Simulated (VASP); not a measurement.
# SbPb (Fm-3m) in VASP: further runs, part 2 of 2

VASP 6.6.1. The steps go on from the part before.

## 4. Single point, PBEsol

Contents of INCAR:

```
PREC = Accurate
ENCUT = 500
EDIFF = 1E-6
ISMEAR = -1
SIGMA = 0.2
LREAL = False
LASPH = True
NELM = 120
ALGO = Normal
ISIF = 2
LWAVE = False
LCHARG = True
GGA = PS
LELF = True
LVHAR = True
NBANDS = 16
GGA_COMPAT = False
```

Contents of KPOINTS:

```
regular mesh
0
Gamma
  8 8 8
```

Contents of POSCAR:

```
SbPb
1.0
    0.0000000000      3.1612435000      3.1612435000
    3.1612435000      0.0000000000      3.1612435000
    3.1612435000      3.1612435000      0.0000000000
Sb Pb
1 1
Direct
    0.5000000000      0.5000000000      0.5000000000
    0.0000000000      0.0000000000      0.0000000000
```

Potentials or basis: VASP PAW PBE potentials, release 64 (Sb, Pb_d).

Started as:

```sh
$ cat potpaw_PBE.64/Sb/POTCAR potpaw_PBE.64/Pb_d/POTCAR > POTCAR
$ mpirun -np 1 vasp_std > vasp.out
```

OUTCAR:

```text
PREC = Accurate
   ENCUT = 500
   EDIFF = 1E-6
   ISMEAR = -1
   LREAL = False
   LASPH = True
   NELM = 120
   ISIF = 2
   GGA = PS

 ion  position               nearest neighbor table
   1  0.500  0.500  0.500-   2 3.16   2 3.16   2 3.16   2 3.16   2 3.16   2 3.16
   2  0.000  0.000  0.000-   1 3.16   1 3.16   1 3.16   1 3.16   1 3.16   1 3.16

  LATTYP: Found a face centered cubic cell.
 ALAT       =     6.3224870000

  Lattice vectors:

 A1 = (   0.0000000000,   3.1612435000,   3.1612435000)
 A2 = (   3.1612435000,   0.0000000000,   3.1612435000)
 A3 = (   3.1612435000,   3.1612435000,   0.0000000000)

Analysis of symmetry for initial positions (statically):
=====================================================================
 Subroutine PRICEL returns:
 Original cell was already a primitive cell.

 Routine SETGRP: Setting up the symmetry group for a
 face centered cubic supercell.

 Subroutine GETGRP returns: Found 48 space group operations
 (whereof 48 operations were pure point group operations)
 out of a pool of 48 trial point group operations.

The static configuration has the point symmetry O_h .

Analysis of symmetry for dynamics (positions and initial velocities):
=====================================================================
 Subroutine PRICEL returns:
 Original cell was already a primitive cell.

 Routine SETGRP: Setting up the symmetry group for a
 face centered cubic supercell.

 Subroutine GETGRP returns: Found 48 space group operations
 (whereof 48 operations were pure point group operations)
 out of a pool of 48 trial point group operations.

The dynamic configuration has the point symmetry O_h .

 Subroutine INISYM returns: Found 48 space group operations
 (whereof 48 operations are pure point group operations),
 and found     1 'primitive' translations

----------------------------------------------------------------------------------------

                                     Primitive cell

  volume of cell :      63.1835

  direct lattice vectors                    reciprocal lattice vectors
     0.000000000  3.161243500  3.161243500    -0.158165608  0.158165608  0.158165608
     3.161243500  0.000000000  3.161243500     0.158165608 -0.158165608  0.158165608
     3.161243500  3.161243500  0.000000000     0.158165608  0.158165608 -0.158165608

  length of vectors
     4.470673432  4.470673432  4.470673432     0.273950869  0.273950869  0.273950869

  position of ions in fractional coordinates (direct lattice)
     0.500000000  0.500000000  0.500000000
     0.000000000  0.000000000  0.000000000

  ion indices of the primitive-cell ions
   primitive index   ion index
                 1           1
                 2           2

----------------------------------------------------------------------------------------

 KPOINTS: regular mesh

Automatic generation of k-mesh.
 Grid dimensions read from file:
 generate k-points for:    8    8    8

 Generating k-lattice:

  Cartesian coordinates                     Fractional coordinates (reciprocal lattice)
    -0.019770701  0.019770701  0.019770701     0.125000000  0.000000000  0.000000000
     0.019770701 -0.019770701  0.019770701     0.000000000  0.125000000  0.000000000
     0.019770701  0.019770701 -0.019770701     0.000000000  0.000000000  0.125000000

  Length of vectors
     0.034243859  0.034243859  0.034243859

  Shift w.r.t. Gamma in fractional coordinates (k-lattice)
     0.000000000  0.000000000  0.000000000

 Subroutine IBZKPT returns following result:
 ===========================================

 Found     29 irreducible k-points:

 Following reciprocal coordinates:
            Coordinates               Weight
  0.000000  0.000000  0.000000      1.000000
  0.125000  0.000000  0.000000      8.000000
  0.250000  0.000000  0.000000      8.000000
  0.375000  0.000000  0.000000      8.000000
  0.500000  0.000000  0.000000      4.000000
  0.125000  0.125000  0.000000      6.000000
[... 16 lines left out ...]
  0.500000  0.250000  0.125000     48.000000
 -0.375000  0.250000  0.125000     24.000000
 [... further k-points ...]
   k-points           NKPTS =     29   k-points in BZ     NKDIM =     29   number of bands    NBANDS=     16
   number of dos      NEDOS =    301   number of ions     NIONS =      2
   total plane-waves  NPLWV =  46656
   dimension x,y,z NGX =    36 NGY =   36 NGZ =   36
   dimension x,y,z NGXF=    72 NGYF=   72 NGZF=   72
   ions per type =               1   1
   NGX,Y,Z   is equivalent  to a cutoff of  13.39, 13.39, 13.39 a.u.
   NGXF,Y,Z  is equivalent  to a cutoff of  26.77, 26.77, 26.77 a.u.
 SYSTEM =  unknown system
   PREC   = accura    normal or accurate (medium, high low for compatibility)
   ISTART =      0    job   : 0-new  1-cont  2-samecut
   ICHARG =      2    charge: 1-file 2-atom 10-const
   ISPIN  =      1    spin polarized calculation?
   LNONCOLLINEAR =      F non collinear calculations
   LSORBIT =      F    spin-orbit coupling
   LASPH  =      T    aspherical Exc in radial PAW
   ENCUT  =  500.0 eV  36.75 Ry    6.06 a.u.   8.15  8.15  8.15*2*pi/ulx,y,z
   NELM   =    120;   NELMIN=  2; NELMDL= -5     # of ELM steps
   EDIFF  = 0.1E-05   stopping-criterion for ELM
   LREAL  =      F    real-space projection
   EDIFFG = 0.1E-04   stopping-criterion for IOM
   NSW    =      0    number of steps for IOM
   IBRION =     -1    ionic relax: 0-MD 1-quasi-New 2-CG
   NFREE  =      0    steps in history (QN), initial steepest desc. (CG)
   ISIF   =      2    stress and relaxation
   ISYM   =      2    0-nonsym 1-usesym 2-fastsym
   POTIM  = 0.5000    time-step for ionic-motion
   TEBEG  =    0.0;   TEEND  =   0.0 temperature during run
   PSTRESS=    0.0 pullay stress
   NELECT =      19.0000    total number of electrons
   NUPDOWN=      -1.0000    fix difference up-down
   EMIN   =  10.00;   EMAX   =-10.00  energy-range for DOS
   EFERMI =   0.00;   METHOD = LEGACY
   ISMEAR =    -1;   SIGMA  =   0.20  broadening in eV -4-tet -1-fermi 0-gaus
   EFERMI_NEDOS =   21; number of points for ismear=-14 and -15
   IALGO  =     38    algorithm
   IMIX   =      4    mixing-type and parameters
     AMIX     =   0.40;   BMIX     =  1.00
     AMIX_MAG =   1.60;   BMIX_MAG =  1.00
  volume/ion in A,a.u.               =      31.59       213.19
  Fermi-wavevector in a.u.,A,eV,Ry     =   1.096793  2.072639 16.367201  1.202955
  Thomas-Fermi vector in A             =   2.233142
   LORBIT       =      0    0 simple, 1 ext, 2 COOP (PROOUT), +10 PAW based schemes
   GGA     = PS    functional components
   LHFCALC =     F    Hartree Fock is set to
   AEXX    =    0.0000 exact exchange contribution
   IVDW    =     0    specifies the selected vdW correction
   LEPSILON=     F    determine dielectric tensor
   LRPA    =     F    only Hartree local field effects (RPA)
 non-spin polarized calculation
  energy-cutoff  :      500.00
  volume of cell :       63.18
 maximum number of plane-waves:      1639
 NGX is ok and might be reduce to    36
   NGX = 17   NGY = 17   NGZ = 17

 number of electron      18.9999998 magnetization

 Free energy of the ion-electron system (eV)
  ---------------------------------------------------
  ext. energy  EPLUGINS =         0.00000000
  ---------------------------------------------------
  free energy    TOTEN  =        -8.47394421 eV

  energy without entropy =       -8.30504684  energy(sigma->0) =       -8.38949553

 E-fermi :   6.1623     XC(G=0):  -9.7697

 val. band max:        6.1538681899   @ k =  -0.2500   0.2500   0.0000
 cond. band min:       6.2789374157   @ k =   0.5000   0.0000   0.0000
 fundamental gap:      0.1250692258
 Fermi energy:         6.1623353546

 k-point     1 :       0.0000    0.0000    0.0000
  band No.  band energies     occupation
      1     -10.4761      2.00000
      2     -10.4761      2.00000
      3     -10.4525      2.00000
      4     -10.4525      2.00000
      5     -10.4525      2.00000
      6      -5.4390      2.00000
[... 8 lines left out ...]
     15      12.0056      0.00000
     16      12.0056      0.00000
[... 419 lines left out ...]
 k-point    24 :      -0.3750    0.2500    0.1250
  band No.  band energies     occupation
      1     -10.5112      2.00000
      2     -10.4871      2.00000
      3     -10.4452      2.00000
      4     -10.4371      2.00000
      5     -10.4260      2.00000
      6      -2.7073      2.00000
[... 8 lines left out ...]
     15      13.5586      0.00000
     16      16.2733      0.00000

 [... further k-points ...]

------------------------ aborting loop because EDIFF is reached ----------------------------------------

  FORCE on cell =-STRESS in cart. coord.  units (eV):
  Direction    XX          YY          ZZ          XY          YZ          ZX
  --------------------------------------------------------------------------------------
  -------------------------------------------------------------------------------------
  Total       -0.4427686     -0.4427686     -0.4427686     -0.0000000      0.0000000     -0.0000000
  in kB      -11.2275116    -11.2275116    -11.2275116     -0.0000000      0.0000000     -0.0000000
  external PRESSURE =     -11.2275116 kB  Pullay stress =       0.0000000 kB

 VOLUME and BASIS-vectors are now :
 -----------------------------------------------------------------------------
  energy-cutoff  :      500.00
  volume of cell :       63.18
      direct lattice vectors                 reciprocal lattice vectors
     0.000000000  3.161243500  3.161243500    -0.158165608  0.158165608  0.158165608
     3.161243500  0.000000000  3.161243500     0.158165608 -0.158165608  0.158165608
     3.161243500  3.161243500  0.000000000     0.158165608  0.158165608 -0.158165608

 POSITION                                       TOTAL-FORCE (eV/Angst)
 -----------------------------------------------------------------------------------
      3.16124      3.16124      3.16124         0.000000      0.000000     -0.000000
      0.00000      0.00000      0.00000         0.000000      0.000000      0.000000
 -----------------------------------------------------------------------------------
    total drift:                               -0.000000      0.000000      0.000000

  FREE ENERGIE OF THE ION-ELECTRON SYSTEM (eV)
  ---------------------------------------------------
  free  energy   TOTEN  =        -8.4739442123 eV

  energy  without entropy=       -8.3050468385  energy(sigma->0) =       -8.38949553
```

Run time: 22 s. Hardware: 1 thread of Intel Xeon Platinum 8375C at 2.90GHz (Ice Lake), shared host; peak memory 0.21 GiB.

Results:

- Free energy: -8.4739 eV
- Pressure: -1.1 GPa
- Band gap on the k mesh: zero (an odd number of electrons rules out a gap without spin polarisation)

Caveat: the PAW data sets were made with another functional, which shifts forces and pressure a little; spin-orbit coupling is left out, which moves the levels of the heavy elements.

## 5. Single point, PBEsol

Contents of INCAR:

```
SYSTEM = SbPb
ALGO = Normal
EDIFF = 1E-6
ENCUT = 500
GGA = PS
GGA_COMPAT = .False.
ISIF = 2
ISMEAR = -1
LASPH = .True.
LCHARG = .False.
LREAL = .False.
LWAVE = .False.
NBANDS = 16
NELM = 120
PREC = Accurate
SIGMA = 0.1
```

Contents of KPOINTS:

```
k-points
0
Gamma
  8 8 8
  0 0 0
```

POSCAR is that of step 4.

Started as:

```sh
$ cat potpaw_PBE.64/Sb/POTCAR potpaw_PBE.64/Pb_d/POTCAR > POTCAR
$ mpirun -np 1 vasp_std > vasp.out
```

Wall time 20 s (1 thread of Intel Xeon Platinum 8375C at 2.90GHz (Ice Lake), shared host); peak memory 0.21 GiB.

Results (log left out):

* Free energy: -8.4096 eV
* Pressure: -1.4 GPa
* Band gap on the k mesh: zero (an odd number of electrons rules out a gap without spin polarisation)

Levels at points of the mesh, in eV from the Fermi level:
| k point | band 6 | band 7 | band 8 | band 9 | band 10 | band 11 | band 12 | band 13 | band 14 | band 15 |
| --- | --- | --- | --- | --- | --- | --- | --- | --- | --- | --- |
| (0.00, 0.00, 0.00) | -11.58 | -4.04 | -0.60 | -0.60 | -0.60 | 4.59 | 4.59 | 4.59 | 5.86 | 5.86 |
| (0.50, 0.00, 0.00) | -9.17 | -8.77 | 0.13 | 0.13 | 0.87 | 1.24 | 1.26 | 1.26 | 9.08 | 9.57 |
| (0.50, 0.50, 0.00) | -9.15 | -6.65 | -4.56 | -2.49 | -2.49 | 3.08 | 6.59 | 6.59 | 8.50 | 10.74 |

Caveat: the PAW data sets were made with another functional, which shifts forces and pressure a little; spin-orbit coupling is left out, which moves the levels of the heavy elements.

## 6. Overview

```tsv
smearing	gap on the mesh (eV)	pressure (GPa)
fermi-dirac 0.5 eV	none	0.1
fermi-dirac 0.3 eV	none	-0.8
fermi-dirac 0.2 eV	none	-1.1
fermi-dirac 0.1 eV	none	-1.4
```

Alike in all rows: task single point; level PBEsol; potentials or basis VASP PAW PBE potentials, release 64 (Sb, Pb_d); no spin polarisation; cell as given; k mesh 8 × 8 × 8; cutoff (eV) 500.

Caveats: the PAW data sets were made with another functional, which shifts forces and pressure a little; spin-orbit coupling is left out, which moves the levels of the heavy elements; so wide a smearing shifts energies and pressures (at least some runs).

Absolute energies hang on the potentials; compare differences alone.
